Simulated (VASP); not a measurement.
# Zn2CuNi (P4/mmm) in VASP: further runs, part 2 of 2

VASP 6.6.1.

### Step 4. Single point, PBEsol, collinear spin, ferromagnetic start

INCAR reads:

```
  PREC = Accurate
  ENCUT = 520
  EDIFF = 1E-6
  ISMEAR = 1
  SIGMA = 0.1
  LREAL = False
  LASPH = True
  NELM = 150
  ALGO = Normal
  ISIF = 2
  LWAVE = False
  LCHARG = True
  ISPIN = 2
  MAGMOM = 0.12 0.12 0.29 0.98
  LORBIT = 11
  NUPDOWN = 1.8
  LMAXMIX = 4
  GGA = PS
  LELF = True
  LVHAR = True
  NBANDS = 34
```

KPOINTS reads:

```
regular mesh
0
Gamma
  8 8 4
```

POSCAR reads:

```
Zn2CuNi
1.0
    2.7558760000      0.0000000000      0.0000000000
    0.0000000000      2.7558760000      0.0000000000
    0.0000000000      0.0000000000      6.3476230000
Zn Cu Ni
2 1 1
Direct
    0.5000000000      0.5000000000      0.2586430000
    0.5000000000      0.5000000000      0.7413570000
    0.0000000000      0.0000000000      0.0000000000
    0.0000000000      0.0000000000      0.5000000000
```

Potentials or basis: VASP PAW PBE potentials, release 64 (Zn, Cu, Ni).

Run with:

```bash
$ cat potpaw_PBE.64/Zn/POTCAR potpaw_PBE.64/Cu/POTCAR potpaw_PBE.64/Ni/POTCAR > POTCAR
$ mpirun -np 1 vasp_std > vasp.out
```

OUTCAR:

```text
PREC = Accurate
   ENCUT = 520
   EDIFF = 1E-6
   ISMEAR = 1
   LREAL = False
   LASPH = True
   NELM = 150
   ISIF = 2
   ISPIN = 2
   LORBIT = 11
   NUPDOWN = 1.8
   GGA = PS

 ion  position               nearest neighbor table
   1  0.500  0.500  0.259-   4 2.48   4 2.48   4 2.48   4 2.48   3 2.55   3 2.55   3 2.55   3 2.55

   2  0.500  0.500  0.741-   4 2.48   4 2.48   4 2.48   4 2.48   3 2.55   3 2.55   3 2.55   3 2.55

   3  0.000  0.000  0.000-   1 2.55   2 2.55   1 2.55   2 2.55   1 2.55   2 2.55   1 2.55   2 2.55

   4  0.000  0.000  0.500-   1 2.48   2 2.48   1 2.48   2 2.48   1 2.48   2 2.48   1 2.48   2 2.48

  LATTYP: Found a simple tetragonal cell.
 ALAT       =     2.7558760000
 C/A-ratio  =     2.3033050108

  Lattice vectors:

 A1 = (   2.7558760000,   0.0000000000,   0.0000000000)
 A2 = (   0.0000000000,   2.7558760000,   0.0000000000)
 A3 = (   0.0000000000,   0.0000000000,   6.3476230000)

Analysis of symmetry for initial positions (statically):
=====================================================================
 Subroutine PRICEL returns:
 Original cell was already a primitive cell.

 Routine SETGRP: Setting up the symmetry group for a
 simple tetragonal supercell.

 Subroutine GETGRP returns: Found 16 space group operations
 (whereof 16 operations were pure point group operations)
 out of a pool of 16 trial point group operations.

The static configuration has the point symmetry D_4h.

Analysis of symmetry for dynamics (positions and initial velocities):
=====================================================================
 Subroutine PRICEL returns:
 Original cell was already a primitive cell.

 Routine SETGRP: Setting up the symmetry group for a
 simple tetragonal supercell.

 Subroutine GETGRP returns: Found 16 space group operations
 (whereof 16 operations were pure point group operations)
 out of a pool of 16 trial point group operations.
[... 163 lines left out ...]
  free energy    TOTEN  =       -13.44516964 eV

  energy without entropy =      -13.44657510  energy(sigma->0) =      -13.44563812

 E-fermi :   5.0057     XC(G=0): -12.8957

 val. band max:        7.2076661176   @ k =   0.3750   0.2500   0.5000
 cond. band min:       5.0541771678   @ k =   0.1250   0.0000   0.2500
 fundamental gap:     -2.1534889497
 Fermi energy:         7.2104051097

 spin component 1

 k-point     1 :       0.0000    0.0000    0.0000
  band No.  band energies     occupation
      1      -4.6969      1.00000
      2      -2.2766      1.00000
      3      -1.9215      1.00000
      4      -1.8814      1.00000
      5      -1.7358      1.00000
      6      -1.1269      1.00000
[... 877 lines left out ...]
     33      20.9237      0.00000
     34      21.8942      0.00000

 [... further k-points ...]

 spin component 2

 k-point     1 :       0.0000    0.0000    0.0000
  band No.  band energies     occupation
      1      -4.3608      1.00000
      2      -2.0753      1.00000
      3      -1.8225      1.00000
      4      -1.7762      1.00000
      5      -1.6583      1.00000
      6      -1.0563      1.00000
[... 877 lines left out ...]
     33      21.2298      0.00000
     34      22.2849      0.00000

 [... further k-points ...]

------------------------ aborting loop because EDIFF is reached ----------------------------------------

  FORCE on cell =-STRESS in cart. coord.  units (eV):
  Direction    XX          YY          ZZ          XY          YZ          ZX
  --------------------------------------------------------------------------------------
  -------------------------------------------------------------------------------------
  Total        0.6125680      0.6125680      0.5549877      0.0000000      0.0000000      0.0000000
  in kB       20.3579664     20.3579664     18.4443535      0.0000000      0.0000000      0.0000000
  external PRESSURE =      19.7200954 kB  Pullay stress =       0.0000000 kB

 VOLUME and BASIS-vectors are now :
 -----------------------------------------------------------------------------
  energy-cutoff  :      520.00
  volume of cell :       48.21
      direct lattice vectors                 reciprocal lattice vectors
     2.755876000  0.000000000  0.000000000     0.362861029  0.000000000  0.000000000
     0.000000000  2.755876000  0.000000000     0.000000000  0.362861029  0.000000000
     0.000000000  0.000000000  6.347623000     0.000000000  0.000000000  0.157539287

 POSITION                                       TOTAL-FORCE (eV/Angst)
 -----------------------------------------------------------------------------------
      1.37794      1.37794      1.64177        -0.000000      0.000000     -0.147004
      1.37794      1.37794      4.70585         0.000000      0.000000      0.147004
      0.00000      0.00000      0.00000        -0.000000      0.000000      0.000000
      0.00000      0.00000      3.17381        -0.000000      0.000000      0.000000
 -----------------------------------------------------------------------------------
    total drift:                               -0.000000     -0.000000      0.000000

  FREE ENERGIE OF THE ION-ELECTRON SYSTEM (eV)
  ---------------------------------------------------
  free  energy   TOTEN  =       -13.4451696385 eV

  energy  without entropy=      -13.4465750965  energy(sigma->0) =      -13.44563812

 total charge

# of ion       s       p       d       tot
------------------------------------------
    1        0.605   0.580   9.743  10.928
    2        0.605   0.580   9.743  10.928
    3        0.432   0.408   9.162  10.002
    4        0.453   0.482   8.361   9.296
--------------------------------------------------
tot          2.096   2.049  37.010  41.155

 magnetization (x)

# of ion       s       p       d       tot
------------------------------------------
    1        0.021   0.093   0.031   0.144
    2        0.021   0.093   0.031   0.144
    3        0.042   0.090   0.147   0.279
    4        0.037   0.085   0.791   0.914
--------------------------------------------------
tot          0.121   0.360   1.000   1.481
```

Run time: 97 s. Hardware: 1 thread of Intel Xeon Platinum 8488C (Sapphire Rapids), shared host; peak memory 0.25 GiB.

What came out:

```
Free energy                                           : -13.4452 eV
Pressure                                              : 2.0 GPa
Largest force                                         : 0.147 eV/Å
Net moment                                            : 1.80 μB per cell
Site moments                                          : Zn +0.14; Cu +0.28; Ni +0.91 μB
Valence electrons inside the program's atomic spheres : Zn 10.93; Cu 10.00; Ni 9.30
```

Forces on the atoms (eV/Å):
```
Zn   0.000  0.000 -0.147
Zn   0.000  0.000  0.147
Cu   0.000  0.000  0.000
Ni   0.000  0.000  0.000
```

Caveat: the PAW data sets were made with another functional, which shifts forces and pressure a little; the total moment is fixed, so each spin has its own Fermi level.

### Step 5. Overview

```csv
fixed moment (μB),pressure (GPa),moment (μB),largest force (eV/Å)
1.2,0.4,1.20,0.03
1.5,1.0,1.50,0.06
1.8,2.0,1.80,0.15
```

Alike in all rows: task single point; level PBEsol; potentials or basis VASP PAW PBE potentials, release 64 (Zn, Cu, Ni); spin collinear, ferromagnetic start; cell as given; k mesh 8 × 8 × 4; cutoff (eV) 520; smearing methfessel-paxton 0.1 eV.

Caveats: the PAW data sets were made with another functional, which shifts forces and pressure a little; the total moment is fixed, so each spin has its own Fermi level.

Total energies depend on the potentials used, so only differences within one code and one set of settings carry meaning.
